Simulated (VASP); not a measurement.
## SrTe (rock salt): computed properties

Method: PBE GGA, VASP's PBE PAW potentials (set 64) (plane waves; VASP).

```json
{
  "space_group": "Fm-3m (225)",
  "cell": "a = b = c = 6.7236 Å, α = β = γ = 90.00°",
  "volume_per_atom": "37.99 Å³/atom",
  "band gap (over mesh and band path)": "1.77 eV",
  "smallest direct gap (over mesh and band path)": "2.49 eV",
  "hill_bulk_modulus": "32.5 GPa",
  "hill_shear_modulus": "20.4 GPa",
  "Poisson's ratio": "0.241",
  "band_edge_character_without_spin_orbit_coupling": "indirect, Γ to X",
  "band_gap_with_spin_orbit_coupling": "1.49 eV",
  "density": "4.70 g/cm³",
  "optical Γ-point spectrum": "111 (×3) cm⁻¹",
  "C11": "75.6 GPa",
  "C12": "11.0 GPa",
  "C44": "14.8 GPa"
}
```

```xyz
2
Lattice="0.0000 3.3618 3.3618 3.3618 0.0000 3.3618 3.3618 3.3618 0.0000" Properties=species:S:1:pos:R:3 pbc="T T T"
Sr     0.0000     0.0000     0.0000
Te     3.3618     3.3618     3.3618
```

Measured: a 6.659 Å (computed value off by +1.0 %), as given by S. C. Rakesh Roshan et al., ACS Applied Energy Materials (2021), arXiv:2110.13857. The calculation is for a static lattice, while the measured a holds thermal and zero-point effects, which are part of the difference.  Unless said otherwise, spin-orbit coupling is left out, though it shifts the bands of the heavy elements here.

The compound is SrTe in the rock salt structure. It was relaxed first. Symmetry was kept, so distortions that lower it aren't found.
